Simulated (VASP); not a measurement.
# BaAlGe (P-6m2) in VASP: electric field gradients with PBEsol

Aim: the electric field gradients of BaAlGe with PBEsol.

All numbers are computed with VASP 6.6.1; they aren't measurements. Logs are shortened: lines on timing, memory, paths and dates and some standing lists are left out, and cuts for length are marked.

## 1. The cell of the first run

It takes space group P-6m2 (No. 187, hexagonal). Conventional cell: a = 4.353 Å, b = 4.353 Å, c = 5.228 Å, α = 90.00°, β = 90.00°, γ = 120.00°. Ba (site symmetry -6m2) has 6 Al at 3.63 Å and 6 Ge at 3.63 Å and 6 Ba at 4.35 Å within 4.8 Å. Within 3.3 Å of Al (site symmetry -6m2) lie 3 Ge at 2.51 Å. Within 3.3 Å of Ge (site symmetry -6m2) lie 3 Al at 2.51 Å.

## 2. Electric field gradients, PBEsol

INCAR reads:

```
  PREC = Accurate
  ENCUT = 520
  EDIFF = 1E-8
  ISMEAR = -1
  SIGMA = 0.03
  LREAL = F
  LASPH = T
  NELM = 60
  ALGO = Normal
  ISIF = 2
  LWAVE = F
  LCHARG = F
  GGA = PS
  LEFG = T
  NBANDS = 20
```

KPOINTS reads:

```
Automatic mesh
0
Gamma
  10 10 7
```

POSCAR reads:

```
BaAlGe
1.0
    4.3526167746      0.0000000000      0.0000000000
   -2.1763083873      3.7694766997      0.0000000000
    0.0000000000      0.0000000000      5.2277673000
Ba Al Ge
1 1 1
Direct
    0.0000000000      0.0000000000      0.0000000000
    0.6666666667      0.3333333333      0.5000000000
    0.3333333333      0.6666666667      0.5000000000
```

Potentials or basis: VASP PAW PBE potentials, release 64 (Ba_sv, Al, Ge_d).

Command:

```bash
$ cat potpaw_PBE.64/Ba_sv/POTCAR potpaw_PBE.64/Al/POTCAR potpaw_PBE.64/Ge_d/POTCAR > POTCAR
$ mpirun -np 1 vasp_std > vasp.out
```

OUTCAR:

```text
PREC = Accurate
   ENCUT = 520
   EDIFF = 1E-8
   ISMEAR = -1
   LREAL = F
   LASPH = T
   NELM = 60
   ISIF = 2
   GGA = PS

 ion  position               nearest neighbor table
   1  0.000  0.000  0.000-   2 3.63   3 3.63   2 3.63   3 3.63   3 3.63   3 3.63   2 3.63   2 3.63
                             2 3.63   2 3.63   3 3.63   3 3.63
   2  0.667  0.333  0.500-   3 2.51   3 2.51   3 2.51   1 3.63   1 3.63   1 3.63   1 3.63   1 3.63
                             1 3.63
   3  0.333  0.667  0.500-   2 2.51   2 2.51   2 2.51   1 3.63   1 3.63   1 3.63   1 3.63   1 3.63
                             1 3.63

  LATTYP: Found a hexagonal cell.
 ALAT       =     4.3526167746
 C/A-ratio  =     1.2010630778

  Lattice vectors:

 A1 = (   4.3526167746,   0.0000000000,   0.0000000000)
 A2 = (  -2.1763083873,   3.7694766997,   0.0000000000)
 A3 = (   0.0000000000,   0.0000000000,   5.2277673000)

Analysis of symmetry for initial positions (statically):
=====================================================================
 Subroutine PRICEL returns:
 Original cell was already a primitive cell.

 Routine SETGRP: Setting up the symmetry group for a
 hexagonal supercell.

 Subroutine GETGRP returns: Found 12 space group operations
 (whereof 12 operations were pure point group operations)
 out of a pool of 24 trial point group operations.

The static configuration has the point symmetry D_3h.

Analysis of symmetry for dynamics (positions and initial velocities):
=====================================================================
 Subroutine PRICEL returns:
 Original cell was already a primitive cell.

 Routine SETGRP: Setting up the symmetry group for a
 hexagonal supercell.

 Subroutine GETGRP returns: Found 12 space group operations
 (whereof 12 operations were pure point group operations)
 out of a pool of 24 trial point group operations.

The dynamic configuration has the point symmetry D_3h.

 Subroutine INISYM returns: Found 12 space group operations
 (whereof 12 operations are pure point group operations),
 and found     1 'primitive' translations

----------------------------------------------------------------------------------------

                                     Primitive cell

  volume of cell :      85.7724

  direct lattice vectors                    reciprocal lattice vectors
     4.352616775  0.000000000  0.000000000     0.229746852  0.132644407  0.000000000
    -2.176308387  3.769476700  0.000000000     0.000000000  0.265288813  0.000000000
     0.000000000  0.000000000  5.227767300     0.000000000  0.000000000  0.191286249

  length of vectors
     4.352616775  4.352616775  5.227767300     0.265288813  0.265288813  0.191286249

  position of ions in fractional coordinates (direct lattice)
     0.000000000  0.000000000  0.000000000
     0.666666667  0.333333333  0.500000000
     0.333333333  0.666666667  0.500000000

  ion indices of the primitive-cell ions
   primitive index   ion index
                 1           1
                 2           2
                 3           3

----------------------------------------------------------------------------------------

 KPOINTS: Automatic mesh

Automatic generation of k-mesh.
 Grid dimensions read from file:
 generate k-points for:   10   10    7

 Generating k-lattice:

  Cartesian coordinates                     Fractional coordinates (reciprocal lattice)
     0.022974685  0.013264441  0.000000000     0.100000000 -0.000000000  0.000000000
     0.000000000  0.026528881  0.000000000     0.000000000  0.100000000  0.000000000
     0.000000000  0.000000000  0.027326607     0.000000000  0.000000000  0.142857143

  Length of vectors
     0.026528881  0.026528881  0.027326607

  Shift w.r.t. Gamma in fractional coordinates (k-lattice)
     0.000000000  0.000000000  0.000000000

 Subroutine IBZKPT returns following result:
 ===========================================

 Found     56 irreducible k-points:

 Following reciprocal coordinates:
            Coordinates               Weight
  0.000000  0.000000  0.000000      1.000000
  0.100000  0.000000  0.000000      6.000000
  0.200000  0.000000  0.000000      6.000000
  0.300000  0.000000  0.000000      6.000000
  0.400000  0.000000  0.000000      6.000000
  0.500000  0.000000  0.000000      3.000000
[... 16 lines left out ...]
  0.300000  0.100000  0.142857     24.000000
  0.400000  0.100000  0.142857     24.000000
 [... further k-points ...]
   k-points           NKPTS =     56   k-points in BZ     NKDIM =     56   number of bands    NBANDS=     20
   number of dos      NEDOS =    301   number of ions     NIONS =      3
   total plane-waves  NPLWV =  40960
   dimension x,y,z NGX =    32 NGY =   32 NGZ =   40
   dimension x,y,z NGXF=    64 NGYF=   64 NGZF=   80
   ions per type =               1   1   1
   NGX,Y,Z   is equivalent  to a cutoff of  12.22, 12.22, 12.72 a.u.
   NGXF,Y,Z  is equivalent  to a cutoff of  24.44, 24.44, 25.44 a.u.
 SYSTEM =  unknown system
   PREC   = accura    normal or accurate (medium, high low for compatibility)
   ISTART =      0    job   : 0-new  1-cont  2-samecut
   ICHARG =      2    charge: 1-file 2-atom 10-const
   ISPIN  =      1    spin polarized calculation?
   LNONCOLLINEAR =      F non collinear calculations
   LSORBIT =      F    spin-orbit coupling
   LASPH  =      T    aspherical Exc in radial PAW
   ENCUT  =  520.0 eV  38.22 Ry    6.18 a.u.   8.09  8.09  9.72*2*pi/ulx,y,z
   NELM   =     60;   NELMIN=  2; NELMDL= -5     # of ELM steps
   EDIFF  = 0.1E-07   stopping-criterion for ELM
   LREAL  =      F    real-space projection
   EDIFFG = 0.1E-06   stopping-criterion for IOM
   NSW    =      0    number of steps for IOM
   IBRION =     -1    ionic relax: 0-MD 1-quasi-New 2-CG
   NFREE  =      0    steps in history (QN), initial steepest desc. (CG)
   ISIF   =      2    stress and relaxation
   ISYM   =      2    0-nonsym 1-usesym 2-fastsym
   POTIM  = 0.5000    time-step for ionic-motion
   TEBEG  =    0.0;   TEEND  =   0.0 temperature during run
   PSTRESS=    0.0 pullay stress
   NELECT =      27.0000    total number of electrons
   NUPDOWN=      -1.0000    fix difference up-down
   EMIN   =  10.00;   EMAX   =-10.00  energy-range for DOS
   EFERMI =   0.00;   METHOD = LEGACY
   ISMEAR =    -1;   SIGMA  =   0.03  broadening in eV -4-tet -1-fermi 0-gaus
   EFERMI_NEDOS =   21; number of points for ismear=-14 and -15
   IALGO  =     38    algorithm
   IMIX   =      4    mixing-type and parameters
     AMIX     =   0.40;   BMIX     =  1.00
     AMIX_MAG =   1.60;   BMIX_MAG =  1.00
  volume/ion in A,a.u.               =      28.59       192.94
  Fermi-wavevector in a.u.,A,eV,Ry     =   1.113645  2.104484 16.874021  1.240206
  Thomas-Fermi vector in A             =   2.250232
   LORBIT       =      0    0 simple, 1 ext, 2 COOP (PROOUT), +10 PAW based schemes
   GGA     = PS    functional components
   LHFCALC =     F    Hartree Fock is set to
   AEXX    =    0.0000 exact exchange contribution
   IVDW    =     0    specifies the selected vdW correction
   LEPSILON=     F    determine dielectric tensor
   LRPA    =     F    only Hartree local field effects (RPA)
 non-spin polarized calculation
  energy-cutoff  :      520.00
  volume of cell :       85.77
 maximum number of plane-waves:      2326
   NGX = 17   NGY = 17   NGZ = 19

 number of electron      27.0000020 magnetization

 Free energy of the ion-electron system (eV)
  ---------------------------------------------------
  ext. energy  EPLUGINS =         0.00000000
  ---------------------------------------------------
  free energy    TOTEN  =       -12.62460848 eV

  energy without entropy =      -12.62027384  energy(sigma->0) =      -12.62244116

 E-fermi :   3.9484     XC(G=0):  -9.3464

 val. band max:        3.9263313889   @ k =   0.2000   0.2000   0.4286
 cond. band min:       3.9524718335   @ k =   0.3000   0.0000   0.2857
 fundamental gap:      0.0261404446
 Fermi energy:         3.9484304893

 k-point     1 :       0.0000    0.0000    0.0000
  band No.  band energies     occupation
      1     -23.9258      2.00000
      2     -20.1829      2.00000
      3     -20.1829      2.00000
      4     -20.1611      2.00000
      5     -20.1530      2.00000
      6     -20.1530      2.00000
[... 12 lines left out ...]
     19       7.8132      0.00000
[... 513 lines left out ...]
      4     -20.1591      2.00000
      5     -20.1541      2.00000
      6     -20.1534      2.00000
[... 12 lines left out ...]
     19       9.2552      0.00000
     20       9.5563      0.00000

 [... further k-points ...]

------------------------ aborting loop because EDIFF is reached ----------------------------------------

  FORCE on cell =-STRESS in cart. coord.  units (eV):
  Direction    XX          YY          ZZ          XY          YZ          ZX
  --------------------------------------------------------------------------------------
  -------------------------------------------------------------------------------------
  Total       -0.5100179     -0.5100179     -1.0789103      0.0000000      0.0000000      0.0000000
  in kB       -9.5268261     -9.5268261    -20.1533939      0.0000000      0.0000000      0.0000000
  external PRESSURE =     -13.0690154 kB  Pullay stress =       0.0000000 kB

 VOLUME and BASIS-vectors are now :
 -----------------------------------------------------------------------------
  energy-cutoff  :      520.00
  volume of cell :       85.77
      direct lattice vectors                 reciprocal lattice vectors
     4.352616775  0.000000000  0.000000000     0.229746852  0.132644407  0.000000000
    -2.176308387  3.769476700  0.000000000     0.000000000  0.265288813  0.000000000
     0.000000000  0.000000000  5.227767300     0.000000000  0.000000000  0.191286249

 POSITION                                       TOTAL-FORCE (eV/Angst)
 -----------------------------------------------------------------------------------
      0.00000      0.00000      0.00000         0.000000      0.000000      0.000000
      2.17631      1.25649      2.61388        -0.000000     -0.000000      0.000000
     -0.00000      2.51298      2.61388         0.000000      0.000000      0.000000
 -----------------------------------------------------------------------------------
    total drift:                                0.000000     -0.000000     -0.000000

  FREE ENERGIE OF THE ION-ELECTRON SYSTEM (eV)
  ---------------------------------------------------
  free  energy   TOTEN  =       -12.6246084838 eV

  energy  without entropy=      -12.6202738389  energy(sigma->0) =      -12.62244116

 Electric field gradients (V/A^2)
---------------------------------------------------------------------
 ion       V_xx      V_yy      V_zz      V_xy      V_xz      V_yz
---------------------------------------------------------------------
   1      -3.677    -3.677     7.353    -0.000     0.000     0.000
   2      -1.748    -1.748     3.496     0.000     0.000     0.000
   3      -3.073    -3.073     6.147    -0.000     0.000     0.000
---------------------------------------------------------------------

 Electric field gradients after diagonalization (V/A^2)
 (convention: |V_zz| > |V_xx| > |V_yy|)
----------------------------------------------------------------------
 ion       V_xx      V_yy      V_zz     asymmetry (V_yy - V_xx)/ V_zz
----------------------------------------------------------------------
   1      -3.677    -3.677     7.353       0.000
   2      -1.748    -1.748     3.496       0.000
   3      -3.074    -3.073     6.147       0.000
----------------------------------------------------------------------

           NMR quadrupolar parameters

 Cq : quadrupolar parameter    Cq=e*Q*V_zz/h
 eta: asymmetry parameters     (V_yy - V_xx)/ V_zz
 Q  : nuclear electric quadrupole moment in mb (millibarn)
----------------------------------------------------------------------
 ion       Cq(MHz)       eta       Q (mb)
----------------------------------------------------------------------
   1       0.018       0.000       1.000
   2       0.008       0.000       1.000
   3       0.015       0.000       1.000
----------------------------------------------------------------------
```

Run time: 67 s. Hardware: 1 thread of Intel Xeon Platinum 8488C (Sapphire Rapids), shared host; peak memory 0.26 GiB.

What came out:

```
Free energy                             : -12.6246 eV
Pressure                                : -1.3 GPa
Band gap on the k mesh                  : zero (an odd number of electrons rules out a gap without spin polarisation)
Largest electric field gradient by atom : Ba +7.4; Al +3.5; Ge +6.1 V/Å²
```

Electric field gradients, principal values (V/Å²):
```tsv
atom	least	middle	greatest (by size)
1 Ba	-3.677	-3.677	7.353
2 Al	-1.748	-1.748	3.496
3 Ge	-3.073	-3.074	6.147
```

Caveat: without QUAD_EFG the Cq values of the log hold for a quadrupole moment of 1 mb, not for the nuclei; the PAW data sets were made with another functional, which shifts forces and pressure a little; spin-orbit coupling is left out, which moves the levels of the heavy elements.
